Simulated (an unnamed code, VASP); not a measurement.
# Cross-check of TlI between VASP and the unnamed code

Aim: how closely do two programs agree when they are given the same cell, functional and k mesh?

Calculated with the unnamed code; plane waves, with VASP 6.6.1 beside it; single point at LDA.

The database entry behind the starting cell differs from later determinations by our own check (0.1 to 0.3 % short, probably kX units), so it need not match the best structure at ambient conditions.

## 1. Set-up

It takes space group Pm-3m (No. 221, cubic). The conventional cell has a = 4.198 Å, b = 4.198 Å, c = 4.198 Å, α = 90.00°, β = 90.00°, γ = 90.00°. Nearest to Tl lie 8 I at 3.64 Å. Nearest to I lie 8 Tl at 3.64 Å. Farther neighbours and most contacts between anions are not listed.

As a file:

```xyz
2
Lattice="4.1980 0.0000 0.0000 0.0000 4.1980 0.0000 0.0000 0.0000 4.1980" Properties=species:S:1:pos:R:3 pbc="T T T"
Tl    0.0000    0.0000    0.0000
I     2.0990    2.0990    2.0990
```

## 2. VASP: single point, LDA

With cell and atoms fixed, the geometry can't cause a difference; cores, projectors, grids and the points listed under the comparison can.

Lines of VASP's logs that name or quote its potential files are left out.

File INCAR:

```
SYSTEM = TlI
PREC = Accurate
ENCUT = 400
EDIFF = 1E-07
NELM = 100
ISMEAR = 0
SIGMA = 0.01
LREAL = .FALSE.
ALGO = Normal
GGA = CA
NBANDS = 16
LORBIT = 11
LWAVE = .FALSE.
LCHARG = .FALSE.
KPAR = 2
```

File POSCAR:

```
TlI
1.0
    4.1980000000      0.0000000000      0.0000000000
    0.0000000000      4.1980000000      0.0000000000
    0.0000000000      0.0000000000      4.1980000000
Tl I
1 1
Direct
    0.0000000000      0.0000000000      0.0000000000
    0.5000000000      0.5000000000      0.5000000000
```

File KPOINTS:

```
Automatic mesh
0
Gamma
5 5 5
0 0 0
```

Potentials, in the order of the species: Tl_d and I (PBE family, release 64).

Launch:

```console
mpirun -np 2 vasp_std
```

Numbers of over 12 decimals in the logs are rounded to 6 here.

The log of the run:

```text
[banner, memory and clock lines left out]
running    2 mpi-ranks, on    1 nodes
 distrk:  each k-point on    1 cores,    2 groups
 distr:  one band on    1 cores,    1 groups

 POSCAR found type information on POSCAR TlI
 POSCAR found :  2 types and       2 ions
|                                                                             |
|               ----> ADVICE to this user running VASP <----                  |
|                                                                             |
|     You enforced a specific xc type in the INCAR file but a different       |
|     [... a line on the potential file left out ...]
|     I HOPE YOU KNOW WHAT YOU ARE DOING!                                     |
|                                                                             |

 LDA part: xc-table for (Slater(with rela. corr.)+CA(PZ))
 , standard interpolation
 POSCAR, INCAR and KPOINTS ok, starting setup
 FFT: planning ... GRIDC
 FFT: planning ... GRID_SOFT
 FFT: planning ... GRID
 WAVECAR not read
 entering main loop
       N       E                     dE             d eps       ncg     rms          rms(c)
DAV:   1     0.746098532442E+02    0.74610E+02   -0.80449E+03   328   0.847E+02
DAV:   2    -0.379459984876E+01   -0.78404E+02   -0.76135E+02   408   0.186E+02
DAV:   3    -0.614853513028E+01   -0.23539E+01   -0.23515E+01   368   0.297E+01
DAV:   4    -0.617764017368E+01   -0.29105E-01   -0.29105E-01   488   0.354E+00
DAV:   5    -0.617792065604E+01   -0.28048E-03   -0.28048E-03   392   0.250E-01    0.237E+00
DAV:   6    -0.603524198593E+01    0.14268E+00   -0.23746E-01   328   0.299E+00    0.151E+00
DAV:   7    -0.601753195650E+01    0.17710E-01   -0.94097E-02   352   0.166E+00    0.797E-01
DAV:   8    -0.601696981667E+01    0.56214E-03   -0.11288E-02   344   0.716E-01    0.153E-01
DAV:   9    -0.601668390209E+01    0.28591E-03   -0.14293E-03   376   0.265E-01    0.484E-02
DAV:  10    -0.601669818953E+01   -0.14287E-04   -0.13823E-04   400   0.733E-02    0.205E-02
DAV:  11    -0.601669956099E+01   -0.13715E-05   -0.71170E-06   424   0.156E-02    0.721E-03
DAV:  12    -0.601669953441E+01    0.26579E-07   -0.15049E-06   368   0.515E-03    0.256E-03
DAV:  13    -0.601669951670E+01    0.17706E-07   -0.18793E-07   304   0.289E-03
   1 F= -.60166995E+01 E0= -.60166995E+01  d E =-.108630E-12
```

OUTCAR, selected parts (step 2):

```text
ion  position               nearest neighbor table
   1  0.000  0.000  0.000-   2 3.64   2 3.64   2 3.64   2 3.64   2 3.64   2 3.64   2 3.64   2 3.64

  LATTYP: Found a simple cubic cell.
 ALAT       =     4.1980000000

 Subroutine GETGRP returns: Found 48 space group operations
 (whereof 48 operations were pure point group operations)

The static configuration has the point symmetry O_h .

 Found     10 irreducible k-points:

   k-points           NKPTS =     10   k-points in BZ     NKDIM =     10   number of bands    NBANDS=     16

   dimension x,y,z NGX =    28 NGY =   28 NGZ =   28
   dimension x,y,z NGXF=    56 NGYF=   56 NGZF=   56

   ENCUT  =  400.0 eV  29.40 Ry    5.42 a.u.   6.85  6.85  6.85*2*pi/ulx,y,z

   NELECT =      20.0000    total number of electrons

 k-points in reciprocal lattice and weights: Automatic mesh
   0.00000000  0.00000000  0.00000000       0.008
   0.20000000  0.00000000  0.00000000       0.048
   0.40000000  0.00000000  0.00000000       0.048
   0.20000000  0.20000000  0.00000000       0.096
   0.40000000  0.20000000  0.00000000       0.192
   0.40000000  0.40000000  0.00000000       0.096
   0.20000000  0.20000000  0.20000000       0.064
   0.40000000  0.20000000  0.20000000       0.192
   0.40000000  0.40000000  0.20000000       0.192
   0.40000000  0.40000000  0.40000000       0.064

 average (electrostatic) potential at core
       1 -85.0744       2 -91.3262

 E-fermi :   3.0864

 k-point     1 :       0.0000    0.0000    0.0000
  band No.  band energies     occupation
    ...
      6      -7.0043      2.00000
      7      -1.4864      2.00000
      8       2.1048      2.00000
      9       2.1048      2.00000
     10       2.1048      2.00000
     11       8.7680      0.00000
     12       8.7680      0.00000
     13       9.4522      0.00000
     14       9.4522      0.00000
     15       9.4522      0.00000
    ...

 k-point     2 :       0.2000    0.0000    0.0000
  band No.  band energies     occupation
    ...
      6      -7.0032      2.00000
      7      -1.8668      2.00000
      8       2.2111      2.00000
      9       2.2985      2.00000
     10       2.2985      2.00000
     11       7.3352      0.00000
     12       8.8214      0.00000
     13       8.8214      0.00000
     14       8.9978      0.00000
     15      10.5335      0.00000
    ...

 k-point     3 :       0.4000    0.0000    0.0000
  band No.  band energies     occupation
    ...
      6      -7.0013      2.00000
      7      -2.4874      2.00000
      8       2.6670      2.00000
      9       2.6670      2.00000
     10       2.8029      2.00000
     11       5.2497      0.00000
     12       7.8457      0.00000
     13       7.8457      0.00000
     14       9.5587      0.00000
     15      12.1210      0.00000
    ...

  Total       -0.9744946     -0.9744946     -0.9744946      0.0000000      0.0000000     -0.0000000
  in kB      -21.1039005    -21.1039005    -21.1039005      0.0000000      0.0000000     -0.0000000
  external PRESSURE =     -21.1039005 kB  Pullay stress =       0.0000000 kB

  energy-cutoff  :      400.00
  volume of cell :       73.98
      direct lattice vectors                 reciprocal lattice vectors
     4.198000000  0.000000000  0.000000000     0.238208671  0.000000000  0.000000000
     0.000000000  4.198000000  0.000000000     0.000000000  0.238208671  0.000000000
     0.000000000  0.000000000  4.198000000     0.000000000  0.000000000  0.238208671

 POSITION                                       TOTAL-FORCE (eV/Angst)
 -----------------------------------------------------------------------------------
      0.00000      0.00000      0.00000         0.000000      0.000000      0.000000
      2.09900      2.09900      2.09900         0.000000      0.000000      0.000000
 -----------------------------------------------------------------------------------
    total drift:                               -0.000000      0.000000      0.000000

  FREE ENERGIE OF THE ION-ELECTRON SYSTEM (eV)
  ---------------------------------------------------
  free  energy   TOTEN  =        -6.0166995167 eV

  energy  without entropy=       -6.0166995167  energy(sigma->0) =       -6.01669952

 total charge
# of ion       s       p       d       tot
------------------------------------------
    1        1.284   0.153   9.658  11.096
    2        1.515   2.743   0.008   4.267
--------------------------------------------------
tot          2.800   2.896   9.666  15.362

[... 3 further parts left out ...]
```

The PAW data sets were made with PBE, though LDA sets exist; this is a small mismatch.

## 3. The unnamed code: single point, LDA

The unnamed code runs on its default PAW (the set named soft_2) files.

The same cell, functional (in two slightly different forms), mesh and smearing now go to the unnamed code, which takes its cutoff from its data sets.

File input.yaml:

```yaml
crystal:
  lattice:
    - [4.198, 0.0, 0.0]
    - [0.0, 4.198, 0.0]
    - [0.0, 0.0, 4.198]
  atoms:
    - { symbol: Tl, position: [0.0, 0.0, 0.0] }
    - { symbol: I, position: [0.5, 0.5, 0.5] }
hamiltonian:
  xc: lda
  pseudopotentials: { kind: paw }
kpoints:
  mp_grid: { grid: [5, 5, 5] }
scf:
  occupations: { method: gaussian, width: 0.01 }
  n_extra_bands: 4
output:
  forces: true
  stress: true
  eigenvalues: true
  write_density: true
  write_potential: true
  elf: true
  volumetric_format: npy
```

Launch:

```console
dft run input.yaml --threads 2 --pin off --max-ram 4608MiB --backend cpu --events-out ev --progress --plain --runs-dir out
```

The log of the run:

```text
scf.n_extra_bands = 4 over 15 filled bands (N_el = 30.0): the run solves 19 bands
Engine: dft, x86_64-unknown-linux-gnu
Pseudopotentials: kind: paw
Pseudopotential: Tl, paw, valence charge 13, recommended cutoff 420 eV (normal), Tl.paw
Pseudopotential: I, paw, valence charge 17, recommended cutoff 420 eV (normal), I.paw
Functional definition: SPW92
  exchange = slater_x
  correlation = pw_c
Crystal: 2 atoms, lattice volume = 73.982 Å³
Basis set: ecut = 420 eV, 1419 PW (Γ)
Bands: 19, of which v1, the nominal top of the filled ones, is band 15 counted from 1 (14 counted from 0)
Symmetry: 48 space group operations
Space group: Pm-3m (ITA 221), of the structure as read, at distance tolerance 4.2e-5 Å
k-points: 10 of 125
Non-local potential: Tl, projectors of the file, l = 0: 2, l = 1: 2, l = 2: 2, l = 3: 1
Non-local potential: I, projectors of the file, l = 0: 2, l = 1: 2, l = 2: 2, l = 3: 2
PAW form: soft (Blöchl's): semilocal exchange-correlation on the pseudo side does not see the compensation charge
PAW frozen core: Tl, regenerated for the run's functional, and the local potential with it (the file was generated under x = pbe(κ = 0.804, μ = 0.219515), c = pbe(β = 0.066725))
PAW frozen core: I, regenerated for the run's functional, and the local potential with it (the file was generated under x = pbe(κ = 0.804, μ = 0.219515), c = pbe(β = 0.066725))
PAW one-centre angular grid: Tl, 590 points (default); XC on 64 Gauss nodes
PAW one-centre angular grid: I, 590 points (default); XC on 64 Gauss nodes
Initial density: superposition of atomic densities (neutral atoms: chi_scale 0, normalization atom), corrected by the library's trained network
Initial wavefunctions: pseudopotential atomic-orbital guess
Functional: x = slater, c = lda
SCF iter   1: F=—  HF=-18503.470964 eV  |F-HF|=—  |Δ(HF+E_count)|=         —  Δρ=4.14e-3  dr2=1.10e-2  ethr=1.77e-3  ⟨swp⟩=7.0  Hψ=1020  notcnv=0
preconditioner: auto → Resta (q_TF=auto, 2.347 Å⁻¹)  ε∞=3.6  [insulator: Δε(μ)=1.958 eV  Ē_g=12.070 eV  σ=0.010 eV  W_gap=1.00  n_scr=18 (ndim 8)  ℏωp=19.3 eV  f_vac=0.000  D(μ)=0.00/eV (n_scr^D=0)  ε∞_Penn≈3.6]
SCF iter   2: F=—  HF=-18503.465765 eV  |F-HF|=—  |Δ(HF+E_count)|=   5.20e-3  Δρ=2.13e-3  dr2=2.79e-3  ethr=3.66e-5  ⟨swp⟩=2.0  Hψ=396  notcnv=0
SCF iter   3: F=—  HF=-18503.465078 eV  |F-HF|=—  |Δ(HF+E_count)|=   6.87e-4  Δρ=4.03e-4  dr2=1.22e-4  ethr=9.32e-6  ⟨swp⟩=3.0  Hψ=346  notcnv=0
SCF iter   4: F=—  HF=-18503.465026 eV  |F-HF|=—  |Δ(HF+E_count)|=   5.17e-5  Δρ=1.27e-4  dr2=1.78e-5  ethr=4.08e-7  ⟨swp⟩=2.0  Hψ=348  notcnv=0
SCF iter   5: F=—  HF=-18503.465020 eV  |F-HF|=—  |Δ(HF+E_count)|=   6.47e-6  Δρ=4.17e-5  dr2=1.71e-6  ethr=5.92e-8  ⟨swp⟩=1.6  Hψ=199  notcnv=0
SCF iter   6: F=-18503.465020 eV  HF=-18503.465020 eV  |F-HF|=8.90e-9  |Δ(HF+E_count)|=   1.21e-7  Δρ=6.86e-6  dr2=3.59e-8  ethr=3.33e-10  ⟨swp⟩=7.9  Hψ=1421  notcnv=0
SCF 1 converged in 6 iterations: F = -18503.465020 eV  dr2 = 3.59e-8
  greatest PAW one-centre occupation: 1.000 electrons in one spin orbital (limit 2), on the I atom at site 1 (counted from 0), in its partial waves of l = 2
SCF converged after 6 iterations
Free energy (F): -18503.465020 eV
Harris-Foulkes:  -18503.465020 eV  (|F-HF|=8.90e-9)
Internal energy: -18503.465020 eV  (E = F + TS)
E sigma→0 (E₀):  -18503.465020 eV
Fermi energy:    6.831792 eV
--- Per-component energies (eV) ---
  E_band       = -401.259330
  E_kinetic    = 520.511976
  E_local      = -2888.935096  (includes V_loc(G=0)·N_el)
  E_nonlocal   = 236.029628
  E_hartree    = 1346.661504
  E_xc         = -355.950510
  E_vxc        = -271.148788  (∫ρ·V_xc dr)
  E_paw        = -14525.819127  (= ΣΔE_a)
  E_vpaw       = -691.041091  (= ΣTr[D̂ρ^β])
  E_aug_tail   = 0.000100  (compensation charges beyond the density's cutoff)
  E_ewald      = -2836.603149
  E_core_change = 0.639654  (= ΣΔE_core)
  E_smearing   = -0.000000  (= −TS)
  E_closure    = -0.000000  (closes the sum)
  Σ components = -18503.465020   (vs F -18503.465020, Δ=0.00e0)
--- Forces (eV/Å), atoms counted from 1 ---
  atom   1  Tl     0.00000000    -0.00000000    -0.00000000
  atom   2  I      0.00000000    -0.00000000     0.00000000
  max |Σ_I F_I| component: 1.04e-28 eV/Å
--- Stress (GPa, compression-positive) ---
       -2.144922       0.000000       0.000000
        0.000000      -2.144922       0.000000
        0.000000       0.000000      -2.144922
  P = ⅓ Tr σ = -2.1449 GPa (-21.449 kbar)
--- Band table (eV; the first three rows and the last of 10) ---
  k-point 0: bands = [... 11 lower, 1.2757, 4.9065, 4.9065, 4.9065, 11.5997, 11.5997, 12.2413, 12.2413]
  k-point 1: bands = [... 11 lower, 0.9062, 5.0057, 5.0988, 5.0988, 10.1264, 11.6208, 11.6208, 11.8316]
  k-point 2: bands = [... 11 lower, 0.3005, 5.4640, 5.4640, 5.5849, 8.0432, 10.6553, 10.6553, 12.4015]
  k-point 9: bands = [... 11 lower, 1.9797, 4.0259, 4.0862, 4.0862, 7.8390, 7.8390, 8.6921, 16.5878]
```

Run time: 1.9 s. Hardware: 2 threads of AMD EPYC 7B13 (Zen 3), shared host; peak memory 0.37 GiB; 1.4 s of CPU time.

The run ends at a pressure of -2.14 GPa.

## 4. Differences

Known differences besides the potentials themselves: the two LDA forms differ slightly; the data sets hold 30 valence electrons in the unnamed code (default PAW (the set named soft_2) files) and 20 in VASP; the cutoff is 420 eV in the unnamed code and 400 eV in VASP; the unnamed code makes its cores anew for this functional, VASP keeps those of its PBE data sets; VASP's log shows a relativistic correction to its local exchange, the unnamed code's none. Total energies have different zeros and are not compared.

The two programs side by side:

| quantity | unnamed code | VASP | difference |
| --- | --- | --- | --- |
| pressure (GPa) | -2.14 | -2.11 | -0.03 |
| gap on the k mesh (eV) | 2.014 | 1.987 | +0.027 |

A gap on the mesh is an upper bound, since the band edges may lie between its points; neither run holds spin-orbit coupling, which can move the band edges of a compound of Tl. The unnamed code's pressure holds a Pulay correction of 0.03 GPa; VASP's holds none.

## 5. Results

```
difference in gap on the k mesh (single point, LDA) : 0.027 eV
```

The difference in gap on the k mesh is 0.027 eV (single point, LDA), within the 0.08 eV picked in this series as the mark of a large difference. How closely two codes agree says nothing of how well the functional describes the real material.

[Lines on the potential files, build, host, timing and source positions are cut from VASP's logs without a mark.]

[Logs are printed without paths, hosts, clocks, repeated set-up lines and the standing remarks that a program may print on its own settings, such as how far it seeks lower states.]

[Hosts, paths, dates, database ids (printed as entryN), source tags and the programs' standing remarks are cut or masked in the printed files.]

[VASP's PBE data sets in a run with another functional are called a small mismatch above; for pressures it isn't always small: they can move by 1 GPa and more.]
